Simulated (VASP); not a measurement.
# HfRu3 (Pm-3m) in VASP: notebook

HfRu3 is run at these levels: r2SCAN; tasks: single point, relaxation of volume and atoms at fixed shape.

Program: VASP 6.6.1. These are calculated values, not measurements. Logs are shortened: lines on timing, memory, paths and dates and some standing lists are left out, and cuts for length are marked.

### Step 1. The cell of the first run

It takes space group Pm-3m (No. 221, cubic). The conventional cell has a = 3.924 Å, b = 3.924 Å, c = 3.924 Å, α = 90.00°, β = 90.00°, γ = 90.00°. Hf (site symmetry m-3m) has 12 Ru at 2.77 Å within 3.7 Å. Within 3.7 Å of Ru (site symmetry 4/mmm) lie 4 Hf at 2.77 Å and 8 Ru at 2.77 Å.

### Step 2. Single point, r2SCAN

Input file POSCAR:

```
HfRu3
1.0
    3.9238382631      0.0000000000      0.0000000000
    0.0000000000      3.9238382631      0.0000000000
    0.0000000000      0.0000000000      3.9238382631
Hf Ru
1 3
Direct
    0.0000000000      0.0000000000      0.0000000000
    0.5000000000      0.5000000000      0.0000000000
    0.5000000000      0.0000000000      0.5000000000
    0.0000000000      0.5000000000      0.5000000000
```

Input file INCAR.step1:

```
SYSTEM = HfRu3
ALGO     = Normal         ! electronic algorithm
EDIFF    = 1E-4           ! SCF threshold, eV
ENCUT    = 520            ! plane-wave cutoff, eV
GGA      = PE             ! functional
ISMEAR   = -1             ! smearing method
LASPH    = .TRUE.         ! aspherical terms in the spheres
LCHARG   = .FALSE.        ! write CHGCAR
LREAL    = .FALSE.        ! projectors in reciprocal space
LWAVE    = .TRUE.         ! write WAVECAR
NBANDS   = 34             ! bands
NELM     = 60             ! most SCF steps
PREC     = Accurate       ! precision mode
SIGMA    = 0.1            ! smearing width, eV
```

Input file INCAR.step2:

```
SYSTEM = HfRu3
ALGO     = Normal         ! electronic algorithm
EDIFF    = 1E-7           ! SCF threshold, eV
ENCUT    = 520            ! plane-wave cutoff, eV
ISIF     = 2              ! what is computed and relaxed
ISMEAR   = -1             ! smearing method
ISTART   = 1            
LASPH    = .TRUE.         ! aspherical terms in the spheres
LCHARG   = .FALSE.        ! write CHGCAR
LMIXTAU  = .TRUE.       
LREAL    = .FALSE.        ! projectors in reciprocal space
LWAVE    = .FALSE.        ! write WAVECAR
METAGGA  = R2SCAN         ! meta-GGA
NBANDS   = 34             ! bands
NELM     = 60             ! most SCF steps
PREC     = Accurate       ! precision mode
SIGMA    = 0.1            ! smearing width, eV
```

Input file KPOINTS:

```
k-points
0
G
  6 6 6
  0 0 0
```

Potentials or basis: VASP PAW PBE potentials, release 64 (Hf_pv, Ru_pv).

Launch:

```bash
$ cat potpaw_PBE.64/Hf_pv/POTCAR potpaw_PBE.64/Ru_pv/POTCAR > POTCAR
$ cp INCAR.step1 INCAR
$ mpirun -np 1 vasp_std > vasp.out
$ cp INCAR.step2 INCAR
$ mpirun -np 1 vasp_std > vasp.out
```

OUTCAR:

```text
SYSTEM = HfRu3
   EDIFF = 1E-7
   ENCUT = 520
   ISIF = 2
   ISMEAR = -1
   ISTART = 1
   LASPH = .TRUE.
   LREAL = .FALSE.
   METAGGA = R2SCAN
   NELM = 60
   PREC = Accurate

 ion  position               nearest neighbor table
   1  0.000  0.000  0.000-   2 2.77   3 2.77   4 2.77   3 2.77   4 2.77   2 2.77   4 2.77   4 2.77
                             2 2.77   3 2.77   3 2.77   2 2.77
   2  0.500  0.500  0.000-   1 2.77   3 2.77   4 2.77   3 2.77   4 2.77   1 2.77   3 2.77   3 2.77
                             1 2.77   4 2.77   4 2.77   1 2.77
   3  0.500  0.000  0.500-   1 2.77   2 2.77   4 2.77   1 2.77   2 2.77   2 2.77   4 2.77   2 2.77
                             1 2.77   4 2.77   1 2.77   4 2.77
   4  0.000  0.500  0.500-   1 2.77   2 2.77   3 2.77   1 2.77   2 2.77   1 2.77   3 2.77   1 2.77
                             2 2.77   3 2.77   2 2.77   3 2.77

  LATTYP: Found a simple cubic cell.
 ALAT       =     3.9238382631

  Lattice vectors:

 A1 = (   3.9238382631,   0.0000000000,   0.0000000000)
 A2 = (   0.0000000000,   3.9238382631,   0.0000000000)
 A3 = (   0.0000000000,   0.0000000000,   3.9238382631)

Analysis of symmetry for initial positions (statically):
=====================================================================
 Subroutine PRICEL returns:
 Original cell was already a primitive cell.

 Routine SETGRP: Setting up the symmetry group for a
 simple cubic supercell.

 Subroutine GETGRP returns: Found 48 space group operations
 (whereof 48 operations were pure point group operations)
 out of a pool of 48 trial point group operations.

The static configuration has the point symmetry O_h .

Analysis of symmetry for dynamics (positions and initial velocities):
=====================================================================
 Subroutine PRICEL returns:
 Original cell was already a primitive cell.

 Routine SETGRP: Setting up the symmetry group for a
 simple cubic supercell.

 Subroutine GETGRP returns: Found 48 space group operations
 (whereof 48 operations were pure point group operations)
 out of a pool of 48 trial point group operations.

The dynamic configuration has the point symmetry O_h .

 Subroutine INISYM returns: Found 48 space group operations
 (whereof 48 operations are pure point group operations),
 and found     1 'primitive' translations

----------------------------------------------------------------------------------------

                                     Primitive cell

  volume of cell :      60.4134

  direct lattice vectors                    reciprocal lattice vectors
     3.923838263  0.000000000  0.000000000     0.254852502  0.000000000  0.000000000
     0.000000000  3.923838263  0.000000000     0.000000000  0.254852502  0.000000000
     0.000000000  0.000000000  3.923838263     0.000000000  0.000000000  0.254852502

  length of vectors
     3.923838263  3.923838263  3.923838263     0.254852502  0.254852502  0.254852502

  position of ions in fractional coordinates (direct lattice)
     0.000000000  0.000000000  0.000000000
     0.500000000  0.500000000  0.000000000
     0.500000000  0.000000000  0.500000000
     0.000000000  0.500000000  0.500000000

  ion indices of the primitive-cell ions
   primitive index   ion index
                 1           1
                 2           2
                 3           3
                 4           4

----------------------------------------------------------------------------------------

 KPOINTS: k-points

Automatic generation of k-mesh.
 Grid dimensions read from file:
 generate k-points for:    6    6    6

 Generating k-lattice:

  Cartesian coordinates                     Fractional coordinates (reciprocal lattice)
     0.042475417  0.000000000  0.000000000     0.166666667  0.000000000  0.000000000
     0.000000000  0.042475417  0.000000000     0.000000000  0.166666667  0.000000000
     0.000000000  0.000000000  0.042475417     0.000000000  0.000000000  0.166666667

  Length of vectors
     0.042475417  0.042475417  0.042475417

  Shift w.r.t. Gamma in fractional coordinates (k-lattice)
     0.000000000  0.000000000  0.000000000

 Subroutine IBZKPT returns following result:
 ===========================================

 Found     20 irreducible k-points:

 Following reciprocal coordinates:
            Coordinates               Weight
  0.000000  0.000000  0.000000      1.000000
  0.166667  0.000000  0.000000      6.000000
  0.333333  0.000000  0.000000      6.000000
  0.500000  0.000000  0.000000      3.000000
  0.166667  0.166667  0.000000     12.000000
  0.333333  0.166667  0.000000     24.000000
[... 12 lines left out ...]
  0.500000  0.500000  0.333333      6.000000
  0.500000  0.500000  0.500000      1.000000
   k-points           NKPTS =     20   k-points in BZ     NKDIM =     20   number of bands    NBANDS=     34
   number of dos      NEDOS =    301   number of ions     NIONS =      4
   total plane-waves  NPLWV =  27000
   dimension x,y,z NGX =    30 NGY =   30 NGZ =   30
   dimension x,y,z NGXF=    60 NGYF=   60 NGZF=   60
   ions per type =               1   3
   NGX,Y,Z   is equivalent  to a cutoff of  12.71, 12.71, 12.71 a.u.
   NGXF,Y,Z  is equivalent  to a cutoff of  25.42, 25.42, 25.42 a.u.
 SYSTEM =  HfRu3
   PREC   = accura    normal or accurate (medium, high low for compatibility)
   ISTART =      1    job   : 0-new  1-cont  2-samecut
   ICHARG =      0    charge: 1-file 2-atom 10-const
   ISPIN  =      1    spin polarized calculation?
   LNONCOLLINEAR =      F non collinear calculations
   LSORBIT =      F    spin-orbit coupling
   LASPH  =      T    aspherical Exc in radial PAW
   ENCUT  =  520.0 eV  38.22 Ry    6.18 a.u.   7.30  7.30  7.30*2*pi/ulx,y,z
   NELM   =     60;   NELMIN=  2; NELMDL=  0     # of ELM steps
   EDIFF  = 0.1E-06   stopping-criterion for ELM
   LREAL  =      F    real-space projection
   EDIFFG = 0.1E-05   stopping-criterion for IOM
   NSW    =      0    number of steps for IOM
   IBRION =     -1    ionic relax: 0-MD 1-quasi-New 2-CG
   NFREE  =      0    steps in history (QN), initial steepest desc. (CG)
   ISIF   =      2    stress and relaxation
   ISYM   =      2    0-nonsym 1-usesym 2-fastsym
   POTIM  = 0.5000    time-step for ionic-motion
   TEBEG  =    0.0;   TEEND  =   0.0 temperature during run
   PSTRESS=    0.0 pullay stress
   NELECT =      52.0000    total number of electrons
   NUPDOWN=      -1.0000    fix difference up-down
   EMIN   =  10.00;   EMAX   =-10.00  energy-range for DOS
   EFERMI =   0.00;   METHOD = LEGACY
   ISMEAR =    -1;   SIGMA  =   0.10  broadening in eV -4-tet -1-fermi 0-gaus
   EFERMI_NEDOS =   21; number of points for ismear=-14 and -15
   IALGO  =     38    algorithm
   IMIX   =      4    mixing-type and parameters
     AMIX     =   0.40;   BMIX     =  1.00
     AMIX_MAG =   1.60;   BMIX_MAG =  1.00
  volume/ion in A,a.u.               =      15.10       101.92
  Fermi-wavevector in a.u.,A,eV,Ry     =   1.557273  2.942820 32.995492  2.425100
  Thomas-Fermi vector in A             =   2.660948
   LORBIT       =      0    0 simple, 1 ext, 2 COOP (PROOUT), +10 PAW based schemes
   METAGGA = R2SCAN    functional components
   LHFCALC =     F    Hartree Fock is set to
   AEXX    =    0.0000 exact exchange contribution
   IVDW    =     0    specifies the selected vdW correction
   LEPSILON=     F    determine dielectric tensor
   LRPA    =     F    only Hartree local field effects (RPA)
 non-spin polarized calculation
  energy-cutoff  :      520.00
  volume of cell :       60.41
 maximum number of plane-waves:      1647
 NGX is ok and might be reduce to    30
   NGX = 15   NGY = 15   NGZ = 15

 number of electron      51.9999969 magnetization

 Free energy of the ion-electron system (eV)
  ---------------------------------------------------
  ext. energy  EPLUGINS =         0.00000000
  ---------------------------------------------------
  free energy    TOTEN  =      -122.41256287 eV

  energy without entropy =     -122.26677879  energy(sigma->0) =     -122.33967083

 E-fermi :   9.9311     XC(G=0): -14.5437

 val. band max:        9.9176955335   @ k =   0.3333   0.1667   0.0000
 cond. band min:       9.9379315401   @ k =   0.3333   0.3333   0.0000
 fundamental gap:      0.0202360066
 Fermi energy:         9.9311471450

 k-point     1 :       0.0000    0.0000    0.0000
  band No.  band energies     occupation
      1     -34.0214      2.00000
      2     -34.0214      2.00000
      3     -34.0214      2.00000
      4     -33.6283      2.00000
      5     -33.6283      2.00000
      6     -33.6283      2.00000
[... 26 lines left out ...]
     33      15.1436      0.00000
     34      16.8069      0.00000

 k-point     2 :       0.1667    0.0000    0.0000
  band No.  band energies     occupation
      1     -33.9999      2.00000
      2     -33.9999      2.00000
      3     -33.9857      2.00000
      4     -33.6358      2.00000
      5     -33.6358      2.00000
      6     -33.6310      2.00000
[... 26 lines left out ...]
     33      15.0886      0.00000
     34      16.7338      0.00000

 k-point     3 :       0.3333    0.0000    0.0000
  band No.  band energies     occupation
      1     -33.9487      2.00000
      2     -33.9487      2.00000
      3     -33.8875      2.00000
      4     -33.6612      2.00000
      5     -33.6612      2.00000
      6     -33.6365      2.00000
[... 26 lines left out ...]
     33      14.2262      0.00000
     34      16.6132      0.00000

 k-point     4 :       0.5000    0.0000    0.0000
  band No.  band energies     occupation
      1     -33.9157      2.00000
      2     -33.9157      2.00000
      3     -33.7639      2.00000
      4     -33.7342      2.00000
      5     -33.6832      2.00000
      6     -33.6832      2.00000
[... 26 lines left out ...]
     33      13.9780      0.00000
     34      16.5628      0.00000

 k-point     5 :       0.1667    0.1667    0.0000
  band No.  band energies     occupation
      1     -34.0109      2.00000
      2     -33.9780      2.00000
      3     -33.9268      2.00000
      4     -33.6792      2.00000
      5     -33.6410      2.00000
      6     -33.6037      2.00000
[... 473 lines left out ...]
 k-point    18 :       0.5000    0.3333    0.3333
  band No.  band energies     occupation
      1     -34.1558      2.00000
      2     -33.9104      2.00000
      3     -33.9041      2.00000
      4     -33.8770      2.00000
      5     -33.6031      2.00000
      6     -33.5399      2.00000
[... 26 lines left out ...]
     33      14.2953      0.00000
     34      15.5511      0.00000

 k-point    19 :       0.5000    0.5000    0.3333
  band No.  band energies     occupation
      1     -34.1895      2.00000
      2     -33.9416      2.00000
      3     -33.9105      2.00000
      4     -33.9105      2.00000
      5     -33.5620      2.00000
      6     -33.5200      2.00000
[... 26 lines left out ...]
     33      14.3195      0.00000
     34      15.4184      0.00000

 k-point    20 :       0.5000    0.5000    0.5000
  band No.  band energies     occupation
      1     -34.2306      2.00000
      2     -33.9456      2.00000
      3     -33.9456      2.00000
      4     -33.9456      2.00000
      5     -33.5199      2.00000
      6     -33.5199      2.00000
[... 26 lines left out ...]
     33      14.5425      0.00000
     34      14.5425      0.00000

------------------------ aborting loop because EDIFF is reached ----------------------------------------

  FORCE on cell =-STRESS in cart. coord.  units (eV):
  Direction    XX          YY          ZZ          XY          YZ          ZX
  --------------------------------------------------------------------------------------
  -------------------------------------------------------------------------------------
  Total       -0.0824324     -0.0824324     -0.0824324     -0.0000000     -0.0000000      0.0000000
  in kB       -2.1861271     -2.1861271     -2.1861271     -0.0000000     -0.0000000      0.0000000
  external PRESSURE =      -2.1861271 kB  Pullay stress =       0.0000000 kB

 VOLUME and BASIS-vectors are now :
 -----------------------------------------------------------------------------
  energy-cutoff  :      520.00
  volume of cell :       60.41
      direct lattice vectors                 reciprocal lattice vectors
     3.923838263  0.000000000  0.000000000     0.254852502  0.000000000  0.000000000
     0.000000000  3.923838263  0.000000000     0.000000000  0.254852502  0.000000000
     0.000000000  0.000000000  3.923838263     0.000000000  0.000000000  0.254852502

 POSITION                                       TOTAL-FORCE (eV/Angst)
 -----------------------------------------------------------------------------------
      0.00000      0.00000      0.00000         0.000000      0.000000      0.000000
      1.96192      1.96192      0.00000         0.000000      0.000000      0.000000
      1.96192      0.00000      1.96192         0.000000      0.000000      0.000000
      0.00000      1.96192      1.96192         0.000000      0.000000      0.000000
 -----------------------------------------------------------------------------------
    total drift:                                0.000000      0.000000     -0.000000

  FREE ENERGIE OF THE ION-ELECTRON SYSTEM (eV)
  ---------------------------------------------------
  free  energy   TOTEN  =      -122.4125628746 eV

  energy  without entropy=     -122.2667787861  energy(sigma->0) =     -122.33967083
```

Wall time 2.6 min (1 thread of Intel Xeon Platinum 8488C (Sapphire Rapids), shared host); peak memory 0.19 GiB.

Results:

- Free energy: -122.4126 eV
- Pressure: -0.2 GPa
- Band gap on the k mesh: zero (bands 26 and 27 overlap by 3.20 eV)

Caveat: the PAW data sets were made with another functional, which shifts forces and pressure a little; spin-orbit coupling is left out, which moves the levels of the heavy elements.

### Step 3. Relaxation of volume and atoms at fixed shape, r2SCAN

This run uses another cell than the first one, of 15.48 Å³/atom.

Input file POSCAR:

```
HfRu3
1.0
    3.9557730000      0.0000000000      0.0000000000
    0.0000000000      3.9557730000      0.0000000000
    0.0000000000      0.0000000000      3.9557730000
Hf Ru
1 3
Direct
    0.0000000000      0.0000000000      0.0000000000
    0.5000000000      0.5000000000      0.0000000000
    0.5000000000      0.0000000000      0.5000000000
    0.0000000000      0.5000000000      0.5000000000
```

Input file INCAR.step1:

```
PREC = Accurate
ENCUT = 600
ISMEAR = -1
SIGMA = 0.1
LREAL = F
LASPH = T
NELM = 60
GGA = PE
ALGO = Normal
EDIFF = 1E-4
LWAVE = T
LCHARG = F
```

Input file INCAR.step2:

```
PREC = Accurate
ENCUT = 600
EDIFF = 1E-7
ISMEAR = -1
SIGMA = 0.1
LREAL = F
LASPH = T
NELM = 60
ALGO = Normal
ISIF = 8
LWAVE = F
LCHARG = F
METAGGA = R2SCAN
LMIXTAU = T
IBRION = 2
NSW = 50
EDIFFG = -0.02
ISTART = 1
```

Input file KPOINTS:

```
regular mesh
0
Gamma
  6 6 6
```

Potentials or basis: VASP PAW PBE potentials, release 64 (Hf_pv, Ru_pv).

Launch:

```bash
$ cat potpaw_PBE.64/Hf_pv/POTCAR potpaw_PBE.64/Ru_pv/POTCAR > POTCAR
$ cp INCAR.step1 INCAR
$ mpirun -np 1 vasp_std > vasp.out
$ cp INCAR.step2 INCAR
$ mpirun -np 1 vasp_std > vasp.out
```

Wall time 5.6 min (1 thread of Intel Xeon Platinum 8488C (Sapphire Rapids), shared host); peak memory 0.22 GiB.

Results (log left out):

```
Free energy                           : -122.4093 eV
Relaxed volume                        : 15.10 Å³/atom
Relaxed cell                          : a = 3.923 Å, b = 3.923 Å, c = 3.923 Å, α = 90.00°, β = 90.00°, γ = 90.00°
Space group after relaxing (to 0.1 Å) : Pm-3m (No. 221)
Energy gained by relaxing             : 7.3 meV/atom
Ionic steps                           : 3
Pressure after relaxing               : -0.1 GPa
Band gap on the k mesh                : zero (bands 26 and 27 overlap by 3.20 eV)
```

Step by step:
```csv
step,energy change (eV),largest force (eV/Å),pressure (GPa),volume (Å³)
1,0.0000,0.0000,-6.00,61.90
2,0.1498,0.0000,17.29,56.85
3,-0.0294,0.0000,-0.14,60.40
```

Final structure:
```
CELL_PARAMETERS angstrom
3.92346 0.00000 0.00000
0.00000 3.92346 0.00000
0.00000 0.00000 3.92346
ATOMIC_POSITIONS crystal
Hf 0.00000 0.00000 0.00000
Ru 0.50000 0.50000 0.00000
Ru 0.50000 0.00000 0.50000
Ru 0.00000 0.50000 0.50000
```

Levels at points of the mesh, in eV from the Fermi level:
```csv
k point,band 24,band 25,band 26,band 27,band 28,band 29
"(0.00, 0.00, 0.00)",0.58,1.86,2.33,2.33,2.33,4.03
"(0.50, 0.00, 0.00)",-0.70,-0.40,-0.40,-0.27,0.91,2.33
"(0.50, 0.50, 0.00)",-1.15,-0.89,-0.88,-0.88,-0.14,0.06
"(0.50, 0.50, 0.50)",-1.08,0.97,1.58,1.58,1.58,1.88
```

Caveat: the PAW data sets were made with another functional, which shifts forces and pressure a little; spin-orbit coupling is left out, which moves the levels of the heavy elements.

The gap in the log of VASP goes by the Fermi energy; the results here count the filled bands.